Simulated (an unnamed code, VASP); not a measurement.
# Cross-check of V4GaS8 between VASP and the unnamed code, part 2 of 2

One calculation is typed for both programs; each brings its own data sets and cutoff. How far apart do they land? The cell is taken from a series of VASP runs on this material, whose earlier steps may have relaxed, scaled or displaced it; both programs get it as it stands.

VASP 6.6.1 and the unnamed code.

So far. Step 2 (VASP: single point, PBE, DFT+U): The run ends at a pressure of 8.57 GPa, with forces up to 1.8 eV/Å.

**3. The unnamed code: single point, PBE, DFT+U**

Level of this step: the unnamed code beside VASP: Kohn-Sham DFT, plane waves, PBE, DFT+U (unnamed code).

The unnamed code runs on its default PAW (the set named soft_2) files.

The same cell, functional, mesh and smearing now go to the unnamed code, which takes its cutoff from its data sets.

input.yaml

```yaml
crystal:
  lattice:
    - [3.3995, 1.9627022401, 5.594]
    - [-3.3995, 1.9627022401, 5.594]
    - [0.0, -3.9254044802, 5.594]
  atoms:
    - { symbol: V, position: [0.3944, 0.3944, 0.8115], spin: 2.0 }
    - { symbol: V, position: [0.8115, 0.3944, 0.3944], spin: 2.0 }
    - { symbol: V, position: [0.3944, 0.8115, 0.3944], spin: 2.0 }
    - { symbol: V, position: [0.3903, 0.3903, 0.3903], spin: -2.0 }
    - { symbol: Ga, position: [0.0, 0.0, 0.0] }
    - { symbol: S, position: [0.1384, 0.1384, 0.1384] }
    - { symbol: S, position: [0.1344, 0.1344, 0.5863] }
    - { symbol: S, position: [0.5863, 0.1344, 0.1344] }
    - { symbol: S, position: [0.1344, 0.5863, 0.1344] }
    - { symbol: S, position: [0.6245, 0.6245, 0.1187] }
    - { symbol: S, position: [0.1187, 0.6245, 0.6245] }
    - { symbol: S, position: [0.6245, 0.1187, 0.6245] }
    - { symbol: S, position: [0.6285, 0.6285, 0.6285] }
hamiltonian:
  xc: pbe
  pseudopotentials: { kind: paw }
  hubbard: { sites: [{ species: V, l: d, u_eff: 3.2 }] }
magnetization:
  spin_polarized: true
kpoints:
  mp_grid: { grid: [6, 6, 6] }
scf:
  occupations: { method: fermi_dirac, width: 0.05 }
  n_extra_bands: 13
output:
  forces: true
  stress: true
  eigenvalues: true
```

Run with:

```bash
> dft run input.yaml --threads 4 --pin off --max-ram 9216MiB --backend cpu --events-out ev --progress --plain --runs-dir out
```

Numbers of over 12 decimals in the logs are rounded to 6 here.

Output:

```text
Warning: the band count 70 (scf.n_extra_bands) hosts the net moment |M| = 4.0000 μB (N_el = 113) but caps the reachable moment at 2·n_bands − N_el = 27.0000 μB, below the 74 bands that the automatic rule leaves for it — a moment growing past the seed, or the majority channel's smearing tail, pins there with fewer empty majority states than that count leaves; raise or omit scf.n_extra_bands unless the cap is intended
V: projections on atomic orbitals take those of the free atom [Ne] 3s2 3p6 3d3 4s2, of charge +0.00 (hamiltonian.pseudopotentials.projection_atoms); the dataset's partial waves leave at most 5.8e-7 of an orbital's norm unspanned inside its sphere
Ga: projections on atomic orbitals take those of the free atom [Ar] 3d10 4s2 4p1, of charge +0.00 (hamiltonian.pseudopotentials.projection_atoms); the dataset's partial waves leave at most 1.1e-6 of an orbital's norm unspanned inside its sphere
S: projections on atomic orbitals take those of the free atom [Ne] 3s2 3p4, of charge +0.00 (hamiltonian.pseudopotentials.projection_atoms); the dataset's partial waves leave at most 1.6e-7 of an orbital's norm unspanned inside its sphere
scf.n_extra_bands = 13 over 57 filled bands (N_el = 113.0): the run solves 70 bands
Engine: dft, aarch64-unknown-linux-gnu
Pseudopotentials: kind: paw
Pseudopotential: V, paw, valence charge 13, recommended cutoff 420 eV (normal), V.paw
Pseudopotential: Ga, paw, valence charge 13, recommended cutoff 420 eV (normal), Ga.paw
Pseudopotential: S, paw, valence charge 6, recommended cutoff 420 eV (normal), S.paw
Functional definition: PBE
  parameter kappa = 0.804
  parameter beta = 0.066725
  exchange = pbe_x(kappa = kappa, mu = beta*pi^2/3)
  correlation = pbe_c(beta = beta)
Crystal: 13 atoms, lattice volume = 223.946 Å³
Basis set: ecut = 420 eV, 4369 PW (Γ), exchange–correlation on 96×96×96 points (8 copies of the dense FFT grid, shifted against one another)
Bands: 70, of which v1, the nominal top of the filled ones, is band 57 counted from 1 (56 counted from 0)
Symmetry: 6 space group operations
Space group: R3m (ITA 160), of the structure as read, at distance tolerance 6.1e-5 Å
Magnetic group: BNS 160.65 (UNI 1295), of the structure as read, at distance tolerance 6.1e-5 Å
k-points: 32 of 216 (time reversal used)
Non-local potential: V, projectors of the file, l = 0: 3, l = 1: 2, l = 2: 3, l = 3: 1
Non-local potential: Ga, projectors of the file, l = 0: 2, l = 1: 2, l = 2: 3, l = 3: 1
Non-local potential: S, projectors of the file, l = 0: 2, l = 1: 2, l = 2: 2
PAW form: soft (Blöchl's): semilocal exchange-correlation on the pseudo side does not see the compensation charge
PAW one-centre angular grid: V, 590 points (default); XC on 64 Gauss nodes
PAW one-centre angular grid: Ga, 590 points (default); XC on 64 Gauss nodes
PAW one-centre angular grid: S, 110 points (default); XC on 64 Gauss nodes
Initial density: superposition of atomic densities (chi_scale 0.1, normalization cell, long waves kept (reshape's long-wave potential 0.02 eV rms))
Starting moments: Σ|m| = 8 μB on 4 of 13 sites
Initial wavefunctions: pseudopotential atomic-orbital guess
Functional: x = pbe(κ = 0.804, μ = 0.219515), c = pbe(β = 0.066725)
SCF iter   1: F=—  HF=-22649.697187 eV  |F-HF|=—  |Δ(HF+E_count)|=         —  Δρ=3.04e-2 (↑3.04e-2 ↓3.02e-2)  dr2=1.58e1  dr2_m=7.28e-1  M=2.308 μB ∫|m|=8.533 μB  β_m=0.30  ethr=3.10e-3  ⟨swp⟩=6.0  Hψ=16273  notcnv=0  defer=1
preconditioner: auto → Kerker (q_TF=auto, 2.434 Å⁻¹)  [metal: Δε(μ)=0.000 eV  Ē_g=8.143 eV  σ=0.050 eV  W_gap=0.00  n_scr=58 (ndim 8)  ℏωp=22.3 eV  f_vac=0.000  D(μ)=11.98/eV (n_scr^D=112)]
spin=Collinear: Kerker preconditioning applied to the charge; magnetization (m = ρ↑ − ρ↓) channel mixes plain (no charge-response kernel on spin).
SCF iter   2: F=—  HF=-22649.231299 eV  |F-HF|=—  |Δ(HF+E_count)|=   4.66e-1  Δρ=2.40e-2 (↑2.23e-2 ↓2.40e-2)  dr2=9.70e0  dr2_m=4.05e-1  M=2.895 μB ∫|m|=8.487 μB  β_m=0.30  ethr=3.10e-3  ⟨swp⟩=2.0  Hψ=5637  notcnv=0  defer=290
SCF iter   3: F=—  HF=-22648.098869 eV  |F-HF|=—  |Δ(HF+E_count)|=    1.13e0  Δρ=2.80e-2 (↑2.80e-2 ↓2.64e-2)  dr2=6.27e0  dr2_m=6.99e-1  M=1.388 μB ∫|m|=8.516 μB  β_m=0.30  ethr=3.10e-3  ⟨swp⟩=3.3  Hψ=9208  notcnv=0  defer=289
SCF iter   4: F=—  HF=-22647.790207 eV  |F-HF|=—  |Δ(HF+E_count)|=   3.09e-1  Δρ=1.23e-2 (↑1.23e-2 ↓9.35e-3)  dr2=5.81e-1  dr2_m=1.49e-1  M=2.170 μB ∫|m|=8.484 μB  β_m=0.30  ethr=3.10e-3  ⟨swp⟩=2.7  Hψ=7607  notcnv=0  defer=359
SCF iter   5: F=—  HF=-22647.977570 eV  |F-HF|=—  |Δ(HF+E_count)|=   1.87e-1  Δρ=1.28e-2 (↑9.24e-3 ↓1.28e-2)  dr2=7.40e-1  dr2_m=1.44e-1  M=2.948 μB ∫|m|=8.564 μB  β_m=0.30  ethr=5.14e-4  ⟨swp⟩=2.9  Hψ=7593  notcnv=0  defer=361
SCF iter   6: F=—  HF=-22648.089252 eV  |F-HF|=—  |Δ(HF+E_count)|=   1.12e-1  Δρ=6.00e-3 (↑6.00e-3 ↓5.34e-3)  dr2=4.63e-2  dr2_m=5.50e-2  M=2.821 μB ∫|m|=8.531 μB  β_m=0.30  ethr=5.14e-4  ⟨swp⟩=2.8  Hψ=5877  notcnv=0  defer=336
SCF iter   7: F=—  HF=-22648.197837 eV  |F-HF|=—  |Δ(HF+E_count)|=   1.09e-1  Δρ=5.13e-3 (↑5.13e-3 ↓3.55e-3)  dr2=1.75e-2  dr2_m=3.48e-2  M=2.895 μB ∫|m|=8.548 μB  β_m=0.30  ethr=4.09e-5  ⟨swp⟩=2.2  Hψ=7423  notcnv=0  defer=349
[...]
spin=Collinear: Resta preconditioning applied to the charge; magnetization (m = ρ↑ − ρ↓) channel mixes plain (no charge-response kernel on spin).
[...]
SCF iter   8: F=—  HF=-22648.791473 eV  |F-HF|=—  |Δ(HF+E_count)|=   2.32e-3  Δρ=1.67e-4 (↑1.67e-4 ↓9.26e-5)  dr2=2.48e-4  dr2_m=1.03e-5  M=5.000 μB ∫|m|=8.069 μB  ethr=1.58e-7  ⟨swp⟩=1.0  Hψ=45655  notcnv=0
SCF iter   9: F=—  HF=-22648.792095 eV  |F-HF|=—  |Δ(HF+E_count)|=   6.22e-4  Δρ=7.16e-5 (↑7.16e-5 ↓4.99e-5)  dr2=4.76e-5  dr2_m=1.98e-6  M=5.000 μB ∫|m|=8.075 μB  ethr=2.62e-7  ⟨swp⟩=1.0  Hψ=44839  notcnv=0
SCF iter  10: F=—  HF=-22648.792310 eV  |F-HF|=—  |Δ(HF+E_count)|=   2.15e-4  Δρ=2.70e-5 (↑2.70e-5 ↓1.66e-5)  dr2=4.94e-6  dr2_m=3.26e-7  M=5.000 μB ∫|m|=8.076 μB  ethr=5.14e-8  ⟨swp⟩=1.0  Hψ=45096  notcnv=0
SCF iter  11: F=—  HF=-22648.792324 eV  |F-HF|=—  |Δ(HF+E_count)|=   1.49e-5  Δρ=6.68e-6 (↑6.68e-6 ↓5.82e-6)  dr2=3.02e-7  dr2_m=3.46e-8  M=5.000 μB ∫|m|=8.076 μB  ethr=5.30e-9  ⟨swp⟩=1.0  Hψ=44628  notcnv=0
SCF iter  12: F=—  HF=-22648.792326 eV  |F-HF|=—  |Δ(HF+E_count)|=   1.94e-6  Δρ=5.64e-6 (↑5.64e-6 ↓3.53e-6)  dr2=1.84e-7  dr2_m=1.58e-8  M=5.000 μB ∫|m|=8.076 μB  ethr=3.38e-10  ⟨swp⟩=1.0  Hψ=45311  notcnv=0
SCF iter  13: F=-22648.792327 eV  HF=-22648.792327 eV  |F-HF|=2.48e-8  |Δ(HF+E_count)|=   9.46e-7  Δρ=2.12e-6 (↑2.12e-6 ↓1.78e-6)  dr2=3.25e-8  dr2_m=2.50e-9  M=5.000 μB ∫|m|=8.076 μB  ethr=8.85e-11  ⟨swp⟩=1.0  Hψ=45237  notcnv=0
SCF iter  14: F=-22648.792327 eV  HF=-22648.792327 eV  |F-HF|=2.51e-8  |Δ(HF+E_count)|=  1.16e-10  Δρ=2.12e-6 (↑2.12e-6 ↓1.79e-6)  dr2=3.29e-8  dr2_m=2.51e-9  M=5.000 μB ∫|m|=8.076 μB  ethr=2.88e-11  ⟨swp⟩=1.0  Hψ=55510  notcnv=0
SCF 4 converged in 14 iterations: F = -22648.792327 eV  dr2 = 3.29e-8
  greatest PAW one-centre occupation: 1.000 electrons in one spin orbital (limit 2), on the V atom at site 1 (counted from 0), in its partial waves of l = 0
iter 1 solved again at ethr=2.90e-11 eV; its pass at ethr=3.10e-3 eV (dr2=3.27e-8 eV) is discarded
SCF iter   1: F=—  HF=-22648.792327 eV  |F-HF|=—  |Δ(HF+E_count)|=         —  Δρ=2.12e-6 (↑2.12e-6 ↓1.79e-6)  dr2=3.29e-8  dr2_m=2.51e-9  M=5.000 μB ∫|m|=8.076 μB  β_m=0.30  ethr=2.90e-11  ⟨swp⟩=2.8  Hψ=57266  notcnv=0
preconditioner: auto → Resta (q_TF=auto, 2.434 Å⁻¹)  ε∞=7.4  [insulator: Δε(μ)=0.522 eV  Ē_g=8.860 eV  σ=0.050 eV  W_gap=0.98  n_scr=58 (ndim 8)  ℏωp=22.3 eV  f_vac=0.011  D(μ)=0.00/eV (n_scr^D=0)  ε∞_Penn≈7.4]
spin=Collinear: Resta preconditioning applied to the charge; magnetization (m = ρ↑ − ρ↓) channel mixes plain (no charge-response kernel on spin).
SCF iter   2: F=-22648.792327 eV  HF=-22648.792327 eV  |F-HF|=8.08e-9  |Δ(HF+E_count)|=   3.13e-9  Δρ=1.38e-6 (↑1.38e-6 ↓1.19e-6)  dr2=1.36e-8  dr2_m=1.96e-9  M=5.000 μB ∫|m|=8.076 μB  ethr=2.90e-11  ⟨swp⟩=5.4  Hψ=41261  notcnv=0
SCF 5 converged in 2 iterations: F = -22648.792327 eV  dr2 = 1.36e-8
SCF converged after 2 iterations
Stability not told: the SCF's own minimisation came to no verdict on its close; the lowest value that the minimisation read is 1.3e-2 (residual 2.0e-3): no lower mode is shown, and none is ruled out
Magnetization: 5.0000 μB (59.0000 up, 54.0000 down)
Absolute magnetization: 8.2744 μB (∫|ρ↑−ρ↓|, with the PAW one-centre terms)
Spin contamination: 1.2585 ħ² per cell (⟨S²⟩ above its minimum at these occupations)
Per-site moments (μB) at R_I (Å): [(1.582013, 0.928358), (1.604336, 0.928358), (1.582442, 0.928358), (-0.059656, 0.936481), (0.012607, 0.948395), (-0.092125, 0.958084), (-0.060949, 0.948395), (-0.062631, 0.948395), (-0.060931, 0.948395), (-0.102065, 0.928358), (-0.131542, 0.928358), (-0.101952, 0.928358), (-0.184282, 0.942997)]
Free energy (F): -22648.792327 eV
Harris-Foulkes:  -22648.792327 eV  (|F-HF|=8.08e-9)
Internal energy: -22648.792247 eV  (E = F + TS)
E sigma→0 (E₀):  -22648.792287 eV
Entropy (-TS):   -0.000080 eV (-0.006 meV/atom)
Fermi energy:    9.168865 eV
--- Per-component energies (eV) ---
  E_band       = -911.715931
  E_kinetic    = 2329.581303
  E_local      = -9376.535371  (includes V_loc(G=0)·N_el)
  E_nonlocal   = 475.264651
  E_hartree    = 4168.272674
  E_xc         = -1373.396442
  E_vxc        = -1426.479448  (∫ρ·V_xc dr)
  E_hubbard    = 10.736033  (on-site DFT+U / exact-exchange correction)
  E_vhub       = -2.451702  (the Hubbard potential's part of the band-sum identity)
  E_paw        = -11247.097744  (= ΣΔE_a)
  E_vpaw       = -1247.641459  (= ΣTr[D̂ρ^β])
  E_aug_tail   = 0.000916  (compensation charges beyond the density's cutoff)
  E_ewald      = -7635.618266
  E_smearing   = -0.000080  (= −TS)
  E_closure    = 0.000000  (closes the sum)
  Σ components = -22648.792327   (vs F -22648.792327, Δ=0.00e0)
--- Forces (eV/Å), atoms counted from 1 ---
  atom   1  V     -0.05074996    -1.92877401     1.10891686
  atom   2  V      1.70257300     0.98315893     1.22797475
  atom   3  V     -1.69702056     0.92138411     1.10870608
  atom   4  V      0.26448224     0.15342347    -1.50082247
  atom   5  Ga    -0.05258716    -0.03086798     0.02293066
  atom   6  S      0.03605990     0.02075321    -0.86355724
  atom   7  S     -0.02245164    -0.60769236     0.28555328
  atom   8  S      0.49173637     0.28382753     0.23423049
  atom   9  S     -0.53818482     0.28473417     0.28592820
  atom  10  S      0.05653935     1.09027136    -0.87445871
  atom  11  S     -1.11890080    -0.64721886    -0.59437259
  atom  12  S      0.97230156    -0.49728825    -0.87411319
  atom  13  S     -0.04373130    -0.02579351     0.43309913
  max |Σ_I F_I| component: 8.22e-5 eV/Å
--- Stress (GPa, compression-positive) ---
       10.169720       0.335794      -0.410683
        0.335799       9.781931      -0.238445
       -0.410667      -0.238479       8.676617
  P = ⅓ Tr σ = 9.5428 GPa (95.428 kbar)
--- Band table (eV; the first three rows and the last of 224) ---
  k-point 0 ↑: bands = [... 53 lower, 8.0537, 8.1191, 8.1266, 8.4293, 8.6119, 8.6337, 10.1042, 10.1656, ... 9 higher]
  k-point 1 ↑: bands = [... 53 lower, 7.9221, 8.0593, 8.0969, 8.3350, 8.5552, 8.6068, 10.0514, 10.0802, ... 9 higher]
  k-point 2 ↑: bands = [... 53 lower, 7.8931, 8.0140, 8.1552, 8.2253, 8.4980, 8.5266, 9.9380, 10.0708, ... 9 higher]
  k-point 111 ↓: bands = [... 53 lower, 8.7286, 10.2879, 10.4501, 11.1742, 11.2678, 11.2949, 11.5878, 11.9086, ... 9 higher]
Occupation matrices written to <dir>
```

It took 44 min on 4 threads of Arm Neoverse V2, shared host; peak memory 8 GiB; 2.9 h of CPU time.

The run ends at a pressure of 9.54 GPa, with forces up to 2.3 eV/Å.

**4. Side by side**

Known differences besides the potentials themselves: U acts on the PAW sphere in VASP and on atomic orbitals in the unnamed code, so only states and trends compare; the cutoff is 420 eV in the unnamed code and 350 eV in VASP (PREC = Normal); site moments are counted in spheres of each program's own size. Total energies have different zeros and are not compared.

Both answers:

```
              quantity  unnamed  VASP  difference
        pressure (GPa)    9.54   8.57       +0.97
gap on the k mesh (eV)   0.522  0.000      +0.522
     total moment (μB)    5.00   1.02       +3.97
     moment on V4 (μB)   -0.06  -2.04       +1.98
     moment on V1 (μB)    1.58   1.23       +0.36
     moment on V2 (μB)    1.60   1.23       +0.38
     moment on V3 (μB)    1.58   1.23       +0.36
    moment on S13 (μB)   -0.18  -0.11       -0.07
    moment on S10 (μB)   -0.10  -0.08       -0.02
    moment on S11 (μB)   -0.13  -0.08       -0.05
    moment on S12 (μB)   -0.10  -0.08       -0.02
```

Forces on 7 of the 13 atoms, those with the largest forces and the largest differences (eV/Å; atoms numbered as in POSCAR):

```
atom         unnamed x, y, z           VASP x, y, z
  V1   -0.051, -1.929, 1.109   0.000, -1.446, 0.282
  V2     1.703, 0.983, 1.228    1.252, 0.723, 0.282
  V3    -1.697, 0.921, 1.109   -1.252, 0.723, 0.282
  V4    0.264, 0.153, -1.501   0.000, 0.000, -1.840
 S10    0.057, 1.090, -0.874    0.000, 1.720, 0.282
 S11  -1.119, -0.647, -0.594  -1.490, -0.860, 0.282
 S12   0.972, -0.497, -0.874   1.490, -0.860, 0.282
```

The forces differ by 444 meV/Å r.m.s., which is 60.3 % of the r.m.s. force of 0.74 eV/Å (both taken over all components). The run of VASP shows no gap on this mesh, while the other program finds a gap of 0.52 eV. A gap on the mesh is an upper bound, since the band edges may lie between its points. By their total or site moments the two runs ended in different magnetic states; the other differences may follow from that, so they don't measure the programs' precision.

**5. Summary of results**

| Quantity | Value |
| --- | --- |
| difference in total moment (single point, PBE, DFT+U) | 4.0 μB |

What this shows: The difference in total moment is 4.0 μB (single point, PBE, DFT+U). The runs of the single point, PBE, DFT+U pair ended with unlike moments, so it says little about numerical agreement. What causes the difference of the single point, PBE, DFT+U pair stays open here. How closely two codes agree says nothing of how well the functional describes the real material.

[Lines on the potential files, build, host, timing and source positions are cut from VASP's logs without a mark.]

[Logs are printed without paths, hosts, clocks, repeated set-up lines and the standing remarks that a program may print on its own settings, such as how far it seeks lower states.]

[Hosts, paths, dates, database ids (printed as entryN), source tags and the programs' standing remarks are cut or masked in the printed files.]
